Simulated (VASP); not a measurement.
# LaTiO3 (Pm-3m) in VASP: further runs

LaTiO3 is run at these levels: PBEsol; tasks: single point.

All numbers are computed with VASP 6.6.1; they aren't measurements. Logs are shortened: lines on timing, memory, paths and dates and some standing lists are left out, and cuts for length are marked.

## Step 1: The cell of the first run

It takes space group Pm-3m (No. 221, cubic). Conventional cell: a = 4.022 Å, b = 4.022 Å, c = 4.022 Å, α = 90.00°, β = 90.00°, γ = 90.00°. La (site symmetry m-3m) has 12 O at 2.84 Å and 8 Ti at 3.48 Å within 3.7 Å. Ti (site symmetry m-3m) has 6 O at 2.01 Å within 2.7 Å. Within 2.7 Å of O (site symmetry 4/mmm) lie 2 Ti at 2.01 Å.

## Step 2: Single point, PBEsol

Contents of INCAR:

```
PREC     = Accurate       # precision mode
ENCUT    = 520            # plane-wave cutoff, eV
EDIFF    = 1E-7           # SCF threshold, eV
ISMEAR   = -1             # smearing method
SIGMA    = 0.1            # smearing width, eV
LREAL    = F              # projectors in reciprocal space
LASPH    = T              # aspherical terms in the spheres
NELM     = 60             # most SCF steps
ALGO     = Normal         # electronic algorithm
ISIF     = 2              # what is computed and relaxed
LWAVE    = F              # write WAVECAR
LCHARG   = F              # write CHGCAR
GGA      = PS             # functional
NBANDS   = 28             # bands
```

Contents of KPOINTS:

```
Automatic mesh
0
Gamma
  6 6 6
```

Contents of POSCAR:

```
LaTiO3
1.0
    4.0218634266      0.0000000000      0.0000000000
    0.0000000000      4.0218634266      0.0000000000
    0.0000000000      0.0000000000      4.0218634266
La Ti O
1 1 3
Direct
    0.0000000000      0.0000000000      0.0000000000
    0.5000000000      0.5000000000      0.5000000000
    0.5000000000      0.5000000000      0.0000000000
    0.0000000000      0.5000000000      0.5000000000
    0.5000000000      0.0000000000      0.5000000000
```

Potentials or basis: VASP PAW PBE potentials, release 64 (La, Ti_sv, O).

Command:

```console
> cat potpaw_PBE.64/La/POTCAR potpaw_PBE.64/Ti_sv/POTCAR potpaw_PBE.64/O/POTCAR > POTCAR
> mpirun -np 1 vasp_std > vasp.out
```

OUTCAR:

```text
PREC = Accurate
   ENCUT = 520
   EDIFF = 1E-7
   ISMEAR = -1
   LREAL = F
   LASPH = T
   NELM = 60
   ISIF = 2
   GGA = PS

 ion  position               nearest neighbor table
   1  0.000  0.000  0.000-
   2  0.500  0.500  0.500-   3 2.01   4 2.01   5 2.01   3 2.01   5 2.01   4 2.01
   3  0.500  0.500  0.000-   2 2.01   2 2.01
   4  0.000  0.500  0.500-   2 2.01   2 2.01
   5  0.500  0.000  0.500-   2 2.01   2 2.01

  LATTYP: Found a simple cubic cell.
 ALAT       =     4.0218634266

  Lattice vectors:

 A1 = (   4.0218634266,   0.0000000000,   0.0000000000)
 A2 = (   0.0000000000,   4.0218634266,   0.0000000000)
 A3 = (   0.0000000000,   0.0000000000,   4.0218634266)

Analysis of symmetry for initial positions (statically):
=====================================================================
 Subroutine PRICEL returns:
 Original cell was already a primitive cell.

 Routine SETGRP: Setting up the symmetry group for a
 simple cubic supercell.

 Subroutine GETGRP returns: Found 48 space group operations
 (whereof 48 operations were pure point group operations)
 out of a pool of 48 trial point group operations.

The static configuration has the point symmetry O_h .

Analysis of symmetry for dynamics (positions and initial velocities):
=====================================================================
 Subroutine PRICEL returns:
 Original cell was already a primitive cell.

 Routine SETGRP: Setting up the symmetry group for a
 simple cubic supercell.

 Subroutine GETGRP returns: Found 48 space group operations
 (whereof 48 operations were pure point group operations)
 out of a pool of 48 trial point group operations.

The dynamic configuration has the point symmetry O_h .

 Subroutine INISYM returns: Found 48 space group operations
 (whereof 48 operations are pure point group operations),
 and found     1 'primitive' translations

----------------------------------------------------------------------------------------

                                     Primitive cell

  volume of cell :      65.0552

  direct lattice vectors                    reciprocal lattice vectors
     4.021863427  0.000000000  0.000000000     0.248640964  0.000000000  0.000000000
     0.000000000  4.021863427  0.000000000     0.000000000  0.248640964  0.000000000
     0.000000000  0.000000000  4.021863427     0.000000000  0.000000000  0.248640964

  length of vectors
     4.021863427  4.021863427  4.021863427     0.248640964  0.248640964  0.248640964
[... 82 lines left out ...]
   EDIFF  = 0.1E-06   stopping-criterion for ELM
   LREAL  =      F    real-space projection
   EDIFFG = 0.1E-05   stopping-criterion for IOM
   NSW    =      0    number of steps for IOM
   IBRION =     -1    ionic relax: 0-MD 1-quasi-New 2-CG
   NFREE  =      0    steps in history (QN), initial steepest desc. (CG)
   ISIF   =      2    stress and relaxation
   ISYM   =      2    0-nonsym 1-usesym 2-fastsym
   POTIM  = 0.5000    time-step for ionic-motion
   TEBEG  =    0.0;   TEEND  =   0.0 temperature during run
   PSTRESS=    0.0 pullay stress
   NELECT =      41.0000    total number of electrons
   NUPDOWN=      -1.0000    fix difference up-down
   EMIN   =  10.00;   EMAX   =-10.00  energy-range for DOS
   EFERMI =   0.00;   METHOD = LEGACY
   ISMEAR =    -1;   SIGMA  =   0.10  broadening in eV -4-tet -1-fermi 0-gaus
   EFERMI_NEDOS =   21; number of points for ismear=-14 and -15
   IALGO  =     38    algorithm
   IMIX   =      4    mixing-type and parameters
     AMIX     =   0.40;   BMIX     =  1.00
     AMIX_MAG =   1.60;   BMIX_MAG =  1.00
  volume/ion in A,a.u.               =      13.01        87.80
  Fermi-wavevector in a.u.,A,eV,Ry     =   1.403596  2.652412 26.804590  1.970082
  Thomas-Fermi vector in A             =   2.526242
   LORBIT       =      0    0 simple, 1 ext, 2 COOP (PROOUT), +10 PAW based schemes
   GGA     = PS    functional components
   LHFCALC =     F    Hartree Fock is set to
   AEXX    =    0.0000 exact exchange contribution
   IVDW    =     0    specifies the selected vdW correction
   LEPSILON=     F    determine dielectric tensor
   LRPA    =     F    only Hartree local field effects (RPA)
 non-spin polarized calculation
  energy-cutoff  :      520.00
  volume of cell :       65.06
 maximum number of plane-waves:      1775
 NGX is ok and might be reduce to    30
   NGX = 15   NGY = 15   NGZ = 15

 number of electron      40.9999974 magnetization

 Free energy of the ion-electron system (eV)
  ---------------------------------------------------
  ext. energy  EPLUGINS =         0.00000000
  ---------------------------------------------------
  free energy    TOTEN  =       -45.53598625 eV

  energy without entropy =      -45.45713396  energy(sigma->0) =      -45.49656010

 E-fermi :   9.6812     XC(G=0): -11.5550

 val. band max:        9.6359855557   @ k =   0.1667   0.1667   0.1667
 cond. band min:       9.7254964937   @ k =   0.1667   0.1667   0.1667
 fundamental gap:      0.0895109381
 Fermi energy:         9.6811667928

 k-point     1 :       0.0000    0.0000    0.0000
  band No.  band energies     occupation
      1     -48.3232      2.00000
      2     -24.7268      2.00000
      3     -24.7268      2.00000
      4     -24.7268      2.00000
      5     -24.3333      2.00000
      6     -10.5319      2.00000
[... 609 lines left out ...]
     27      10.9840      0.00000
     28      11.2402      0.00000

------------------------ aborting loop because EDIFF is reached ----------------------------------------

  FORCE on cell =-STRESS in cart. coord.  units (eV):
  Direction    XX          YY          ZZ          XY          YZ          ZX
  --------------------------------------------------------------------------------------
  -------------------------------------------------------------------------------------
  Total       -5.7764772     -5.7764772     -5.7764772     -0.0000000     -0.0000000     -0.0000000
  in kB     -142.2629110   -142.2629110   -142.2629110     -0.0000000     -0.0000000     -0.0000000
  external PRESSURE =    -142.2629110 kB  Pullay stress =       0.0000000 kB

 VOLUME and BASIS-vectors are now :
 -----------------------------------------------------------------------------
  energy-cutoff  :      520.00
  volume of cell :       65.06
      direct lattice vectors                 reciprocal lattice vectors
     4.021863427  0.000000000  0.000000000     0.248640964  0.000000000  0.000000000
     0.000000000  4.021863427  0.000000000     0.000000000  0.248640964  0.000000000
     0.000000000  0.000000000  4.021863427     0.000000000  0.000000000  0.248640964

 POSITION                                       TOTAL-FORCE (eV/Angst)
 -----------------------------------------------------------------------------------
      0.00000      0.00000      0.00000         0.000000      0.000000      0.000000
      2.01093      2.01093      2.01093         0.000000      0.000000      0.000000
      2.01093      2.01093      0.00000         0.000000      0.000000      0.000000
      0.00000      2.01093      2.01093         0.000000      0.000000      0.000000
      2.01093      0.00000      2.01093         0.000000      0.000000      0.000000
 -----------------------------------------------------------------------------------
    total drift:                                0.000000      0.000000     -0.000000

  FREE ENERGIE OF THE ION-ELECTRON SYSTEM (eV)
  ---------------------------------------------------
  free  energy   TOTEN  =       -45.5359862510 eV

  energy  without entropy=      -45.4571339565  energy(sigma->0) =      -45.49656010
```

It took 28 s on 1 thread of Intel Xeon Platinum 8559C (Emerald Rapids), shared host; peak memory 0.2 GiB.

Results:

```
Free energy : -45.5360 eV
Pressure    : -14.2 GPa
```

Levels at points of the mesh, in eV from the Fermi level:
```
           k point  band 16  band 17  band 18  band 19  band 20  band 21  band 22  band 23  band 24  band 25
(0.00, 0.00, 0.00)    -4.64    -4.64    -3.54    -3.54    -3.54    -0.70    -0.70    -0.70    -0.12    -0.12
(0.50, 0.00, 0.00)    -5.59    -5.36    -5.36    -3.97    -3.97    -0.50     0.78     0.89     0.89     1.01
(0.50, 0.50, 0.00)    -6.10    -4.85    -4.69    -4.69    -3.54     0.82     0.82     1.03     1.08     1.12
(0.50, 0.50, 0.50)    -6.35    -6.35    -3.49    -3.49    -3.49     0.86     0.86     0.86     1.13     1.30
```

Caveat: the PAW data sets were made with another functional, which shifts forces and pressure a little; spin-orbit coupling is left out, which moves the levels of the heavy elements; an odd number of electrons without spin polarisation forces a metal; a magnetic or distorted state may lie lower; semilocal functionals often make such compounds metallic where correlation or magnetic order opens a gap, which also shifts bond lengths.

## Step 3: Single point, PBEsol

This run uses another cell than the first one, of 13.49 Å³/atom, 1.037 times its volume.

Contents of INCAR:

```
SYSTEM = LaTiO3
PREC = Accurate
ENCUT = 520
EDIFF = 1E-7
ISMEAR = -1
SIGMA = 0.1
LREAL = .False.
LASPH = .True.
NELM = 80
ALGO = Normal
ISIF = 2
LWAVE = .False.
LCHARG = .False.
GGA = PS
NBANDS = 28
```

Contents of KPOINTS:

```
Automatic mesh
0
Gamma
  6 6 6
  0 0 0
```

Edit POSCAR of step 2 so:

```diff
@@ -2,5 +2,5 @@
 1.0
-    4.0218634266      0.0000000000      0.0000000000
-    0.0000000000      4.0218634266      0.0000000000
-    0.0000000000      0.0000000000      4.0218634266
+    4.0709153759      0.0000000000      0.0000000000
+    0.0000000000      4.0709153759      0.0000000000
+    0.0000000000      0.0000000000      4.0709153759
 La Ti O
```

Potentials or basis: VASP PAW PBE potentials, release 64 (La, Ti_sv, O).

Command:

```console
> cat potpaw_PBE.64/La/POTCAR potpaw_PBE.64/Ti_sv/POTCAR potpaw_PBE.64/O/POTCAR > POTCAR
> mpirun -np 1 vasp_std > vasp.out
```

OUTCAR:

```text
SYSTEM = LaTiO3
   PREC = Accurate
   ENCUT = 520
   EDIFF = 1E-7
   ISMEAR = -1
   LREAL = .False.
   LASPH = .True.
   NELM = 80
   ISIF = 2
   GGA = PS

 ion  position               nearest neighbor table
   1  0.000  0.000  0.000-
   2  0.500  0.500  0.500-   3 2.04   4 2.04   5 2.04   3 2.04   5 2.04   4 2.04
   3  0.500  0.500  0.000-   2 2.04   2 2.04
   4  0.000  0.500  0.500-   2 2.04   2 2.04
[... 815 lines left out ...]
  Direction    XX          YY          ZZ          XY          YZ          ZX
  --------------------------------------------------------------------------------------
  -------------------------------------------------------------------------------------
  Total       -7.8546719     -7.8546719     -7.8546719      0.0000000     -0.0000000      0.0000000
  in kB     -186.5358921   -186.5358921   -186.5358921      0.0000000     -0.0000000      0.0000000
  external PRESSURE =    -186.5358921 kB  Pullay stress =       0.0000000 kB

 VOLUME and BASIS-vectors are now :
 -----------------------------------------------------------------------------
  energy-cutoff  :      520.00
  volume of cell :       67.46
      direct lattice vectors                 reciprocal lattice vectors
     4.070915376  0.000000000  0.000000000     0.245644998  0.000000000  0.000000000
     0.000000000  4.070915376  0.000000000     0.000000000  0.245644998  0.000000000
     0.000000000  0.000000000  4.070915376     0.000000000  0.000000000  0.245644998

 POSITION                                       TOTAL-FORCE (eV/Angst)
 -----------------------------------------------------------------------------------
      0.00000      0.00000      0.00000         0.000000      0.000000      0.000000
      2.03546      2.03546      2.03546         0.000000      0.000000      0.000000
      2.03546      2.03546      0.00000         0.000000      0.000000      0.000000
      0.00000      2.03546      2.03546         0.000000      0.000000      0.000000
      2.03546      0.00000      2.03546         0.000000      0.000000      0.000000
 -----------------------------------------------------------------------------------
    total drift:                                0.000000      0.000000     -0.000000

  FREE ENERGIE OF THE ION-ELECTRON SYSTEM (eV)
  ---------------------------------------------------
  free  energy   TOTEN  =       -45.2900725455 eV

  energy  without entropy=      -45.2064396187  energy(sigma->0) =      -45.24825608
```

Wall time 29 s (1 thread of Intel Xeon Platinum 8559C (Emerald Rapids), shared host); peak memory 0.2 GiB.

What came out:

```yaml
Free_energy: -45.2901 eV
Pressure: -18.7 GPa
```

Levels at points of the mesh, in eV from the Fermi level:
```
           k point  band 17  band 18  band 19  band 20  band 21  band 22  band 23  band 24
(0.00, 0.00, 0.00)    -4.48    -3.47    -3.47    -3.47    -0.66    -0.66    -0.66    -0.09
(0.50, 0.00, 0.00)    -5.19    -5.19    -3.89    -3.89    -0.47     0.72     0.82     0.82
(0.50, 0.50, 0.00)    -4.77    -4.58    -4.58    -3.43     0.76     0.76     0.95     1.00
(0.50, 0.50, 0.50)    -6.20    -3.39    -3.39    -3.39     0.79     0.79     0.79     1.04
```

Caveat: the PAW data sets were made with another functional, which shifts forces and pressure a little; spin-orbit coupling is left out, which moves the levels of the heavy elements; an odd number of electrons without spin polarisation forces a metal; a magnetic or distorted state may lie lower; semilocal functionals often make such compounds metallic where correlation or magnetic order opens a gap, which also shifts bond lengths.
